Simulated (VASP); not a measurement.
# VPO4 (Cmcm) in VASP: a series of runs, part 2 of 2

VASP 6.6.1.

## 3. Single point, r2SCAN+U, collinear spin, ferromagnetic start

Contents of POSCAR:

```
VPO4
1.0
    2.6158000000     -3.8869000000      0.0000000000
    2.6158000000      3.8869000000      0.0000000000
    0.0000000000      0.0000000000      6.2847000000
V P O
2 2 8
Direct
    0.0000000000      0.0000000000      0.0000000000
    0.0000000000      0.0000000000      0.5000000000
    0.6490000000      0.3510000000      0.2500000000
    0.3510000000      0.6490000000      0.7500000000
    0.7551000000      0.2449000000      0.0489000000
    0.2449000000      0.7551000000      0.5489000000
    0.2449000000      0.7551000000      0.9511000000
    0.7551000000      0.2449000000      0.4511000000
    0.7756000000      0.7118000000      0.2500000000
    0.2244000000      0.2882000000      0.7500000000
    0.7118000000      0.7756000000      0.7500000000
    0.2882000000      0.2244000000      0.2500000000
```

Contents of INCAR.step1:

```
PREC = Accurate
ENCUT = 660
ISMEAR = -1
SIGMA = 0.05
LREAL = F
LASPH = T
NELM = 200
ISPIN = 2
MAGMOM = 2 2 0 0 0 0 0 0 0 0 0 0
LMAXMIX = 4
LDAU = T
LDAUTYPE = 2
LDAUL = 2 -1 -1
LDAUU = 1 0 0
LDAUJ = 0 0 0
NBANDS = 58
GGA = PE
ALGO = Normal
EDIFF = 1E-5
LWAVE = T
LCHARG = F
GGA_COMPAT = F
KPAR = 4
```

Contents of INCAR.step2:

```
PREC = Accurate
ENCUT = 660
EDIFF = 1E-6
ISMEAR = -1
SIGMA = 0.05
LREAL = F
LASPH = T
NELM = 200
ALGO = Normal
ISIF = 2
LWAVE = F
LCHARG = T
ISPIN = 2
MAGMOM = 2 2 0 0 0 0 0 0 0 0 0 0
LORBIT = 11
LMAXMIX = 4
LDAU = T
LDAUTYPE = 2
LDAUL = 2 -1 -1
LDAUU = 1 0 0
LDAUJ = 0 0 0
LDAUPRINT = 1
METAGGA = R2SCAN
LMIXTAU = T
LVHAR = T
NBANDS = 58
ISTART = 1
GGA_COMPAT = F
KPAR = 4
```

Contents of KPOINTS:

```
Automatic mesh
0
Gamma
  5 5 4
```

Potentials or basis: VASP PAW PBE potentials, release 64 (V_sv, P, O).

Run with:

```console
$ cat potpaw_PBE.64/V_sv/POTCAR potpaw_PBE.64/P/POTCAR potpaw_PBE.64/O/POTCAR > POTCAR
$ cp INCAR.step1 INCAR
$ mpirun -np 4 vasp_std > vasp.out
$ cp INCAR.step2 INCAR
$ mpirun -np 4 vasp_std > vasp.out
```

OUTCAR:

```text
PREC = Accurate
   ENCUT = 660
   EDIFF = 1E-6
   ISMEAR = -1
   LREAL = F
   LASPH = T
   NELM = 200
   ISIF = 2
   ISPIN = 2
   LORBIT = 11
   METAGGA = R2SCAN
   ISTART = 1

 ion  position               nearest neighbor table
   1  0.000  0.000  0.000-   5 1.93   7 1.93   9 2.08  10 2.08  11 2.08  12 2.08
   2  0.000  0.000  0.500-   6 1.93   8 1.93   9 2.08  10 2.08  11 2.08  12 2.08
   3  0.649  0.351  0.250-   5 1.51   8 1.51   9 1.57  12 1.57
   4  0.351  0.649  0.750-   6 1.51   7 1.51  10 1.57  11 1.57
   5  0.755  0.245  0.049-   3 1.51   1 1.93
   6  0.245  0.755  0.549-   4 1.51   2 1.93
   7  0.245  0.755  0.951-   4 1.51   1 1.93
   8  0.755  0.245  0.451-   3 1.51   2 1.93
   9  0.776  0.712  0.250-   3 1.57   2 2.08   1 2.08
  10  0.224  0.288  0.750-   4 1.57   2 2.08   1 2.08
  11  0.712  0.776  0.750-   4 1.57   2 2.08   1 2.08
  12  0.288  0.224  0.250-   3 1.57   2 2.08   1 2.08

  LATTYP: Found a base centered orthorhombic cell.
 ALAT       =     5.2316000000
 B/A-ratio  =     1.4859316462
 C/A-ratio  =     1.2012959706

  Lattice vectors:

 A1 = (   2.6158000000,  -3.8869000000,   0.0000000000)
 A2 = (   2.6158000000,   3.8869000000,   0.0000000000)
 A3 = (   0.0000000000,   0.0000000000,   6.2847000000)

Analysis of symmetry for initial positions (statically):
=====================================================================
 Subroutine PRICEL returns:
 Original cell was already a primitive cell.

 Routine SETGRP: Setting up the symmetry group for a
 base centered orthorhombic supercell.

 Subroutine GETGRP returns: Found  8 space group operations
 (whereof  4 operations were pure point group operations)
 out of a pool of  8 trial point group operations.

The static configuration has the point symmetry C_2h.
[... 3019 lines left out ...]

------------------------ aborting loop because EDIFF is reached ----------------------------------------

  FORCE on cell =-STRESS in cart. coord.  units (eV):
  Direction    XX          YY          ZZ          XY          YZ          ZX
  --------------------------------------------------------------------------------------
  -------------------------------------------------------------------------------------
  Total       -0.0709862      1.3187182      2.4842035      0.0000000      0.0000000      0.0000000
  in kB       -0.8899424     16.5325608     31.1440650      0.0000000      0.0000000      0.0000000
  external PRESSURE =      15.5955611 kB  Pullay stress =       0.0000000 kB

 VOLUME and BASIS-vectors are now :
 -----------------------------------------------------------------------------
  energy-cutoff  :      660.00
  volume of cell :      127.80
      direct lattice vectors                 reciprocal lattice vectors
     2.615800000 -3.886900000  0.000000000     0.191146112 -0.128637217  0.000000000
     2.615800000  3.886900000  0.000000000     0.191146112  0.128637217  0.000000000
     0.000000000  0.000000000  6.284700000     0.000000000  0.000000000  0.159116585

 POSITION                                       TOTAL-FORCE (eV/Angst)
 -----------------------------------------------------------------------------------
      0.00000      0.00000      0.00000        -0.000000      0.000000     -0.000000
      0.00000      0.00000      3.14235         0.000000      0.000000     -0.000000
      2.61580     -1.15830      1.57117         0.000000      0.517030     -0.000000
      2.61580      1.15830      4.71352         0.000000     -0.517030     -0.000000
      2.61580     -1.98310      0.30732         0.000000      0.055559     -0.155193
      2.61580      1.98310      3.44967         0.000000     -0.055559     -0.155193
      2.61580      1.98310      5.97738         0.000000     -0.055559      0.155193
      2.61580     -1.98310      2.83503         0.000000      0.055559      0.155193
      3.89074     -0.24798      1.57117        -0.241126     -0.208772     -0.000000
      1.34086      0.24798      4.71352         0.241126      0.208772     -0.000000
      3.89074      0.24798      4.71352        -0.241126      0.208772     -0.000000
      1.34086     -0.24798      1.57117         0.241126     -0.208772     -0.000000
 -----------------------------------------------------------------------------------
    total drift:                                0.000000     -0.000000      0.000000

  FREE ENERGIE OF THE ION-ELECTRON SYSTEM (eV)
  ---------------------------------------------------
  free  energy   TOTEN  =      -123.8515211831 eV

  energy  without entropy=     -123.8515207892  energy(sigma->0) =     -123.85152099

 total charge

# of ion       s       p       d       tot
------------------------------------------
    1        2.199   6.213   2.830  11.242
    2        2.199   6.213   2.830  11.242
    3        0.900   1.515   0.000   2.415
    4        0.900   1.515   0.000   2.415
    5        1.574   3.660   0.000   5.234
    6        1.574   3.660   0.000   5.234
    7        1.574   3.660   0.000   5.234
    8        1.574   3.660   0.000   5.234
    9        1.559   3.643   0.000   5.202
   10        1.559   3.643   0.000   5.202
   11        1.559   3.643   0.000   5.202
   12        1.559   3.643   0.000   5.202
--------------------------------------------------
tot         18.730  44.669   5.659  69.059

 magnetization (x)

# of ion       s       p       d       tot
------------------------------------------
    1        0.015   0.013   1.868   1.896
    2        0.015   0.013   1.868   1.896
    3        0.005   0.009   0.000   0.015
    4        0.005   0.009   0.000   0.015
    5       -0.000  -0.012   0.000  -0.012
    6       -0.000  -0.012   0.000  -0.012
    7       -0.000  -0.012   0.000  -0.012
    8       -0.000  -0.012   0.000  -0.012
    9       -0.000   0.001   0.000   0.001
   10       -0.000   0.001   0.000   0.001
   11       -0.000   0.001   0.000   0.001
   12       -0.000   0.001   0.000   0.001
--------------------------------------------------
tot          0.039   0.001   3.736   3.776
```

It took 4.5 min on 4 MPI ranks of Intel Xeon 6975P-C (Granite Rapids), shared host; peak memory 0.65 GiB.

What came out:

* Free energy: -123.8515 eV
* Pressure: 1.6 GPa
* Largest force: 0.517 eV/Å
* Band gap on the k mesh: 1.27 eV (least direct gap 1.43 eV)
* Net moment: 4.00 μB per cell
* Site moments: V +1.90; P +0.01; O -0.01, +0.00 (each value once) μB
* Valence electrons inside the program's atomic spheres: V 11.24; P 2.42; O 5.23, 5.20 (each value once)

Forces in eV/Å, atoms in the order of the input:
```
V    0.000  0.000  0.000
V    0.000  0.000  0.000
P    0.000  0.517  0.000
P    0.000 -0.517  0.000
O    0.000  0.056 -0.155
O    0.000 -0.056 -0.155
O    0.000 -0.056  0.155
O    0.000  0.056  0.155
O   -0.241 -0.209  0.000
O    0.241  0.209  0.000
O   -0.241  0.209  0.000
O    0.241 -0.209  0.000
```

Stress tensor (GPa, compression positive):
```
-0.09  0.00  0.00
 0.00  1.65  0.00
 0.00  0.00  3.11
```

Levels at points of the mesh, in eV from the valence-band top:
Spin up:
| k point | band 41 | band 42 | band 43 | band 44 | band 45 | band 46 | band 47 | band 48 |
| --- | --- | --- | --- | --- | --- | --- | --- | --- |
| (0.00, 0.00, 0.00) | -1.33 | -0.58 | -0.14 | -0.07 | 1.53 | 1.66 | 3.00 | 3.74 |
| (0.00, 0.00, 0.50) | -0.86 | -0.86 | -0.13 | -0.13 | 1.59 | 1.59 | 3.61 | 3.61 |
Spin down:
| k point | band 36 | band 37 | band 38 | band 39 | band 40 | band 41 | band 42 | band 43 | band 44 | band 45 |
| --- | --- | --- | --- | --- | --- | --- | --- | --- | --- | --- |
| (0.00, 0.00, 0.00) | -2.74 | -2.67 | -1.92 | -1.86 | -1.77 | 2.94 | 3.01 | 3.07 | 3.82 | 4.12 |
| (0.00, 0.00, 0.50) | -2.88 | -2.64 | -2.64 | -1.75 | -1.75 | 3.00 | 3.00 | 3.63 | 3.63 | 4.16 |

Eigenvalues of the final occupation matrices:
```csv
site,spin,trace,eigenvalues
site 1 d,1,2.36,0.11 0.17 0.23 0.92 0.93
site 1 d,2,0.49,0.03 0.05 0.07 0.15 0.20
site 2 d,1,2.36,0.11 0.17 0.23 0.92 0.93
site 2 d,2,0.49,0.03 0.05 0.07 0.15 0.20
```

Caveat: the PAW data sets were made with another functional, which shifts forces and pressure a little. The state reached can hang on the start; a lower one may exist.
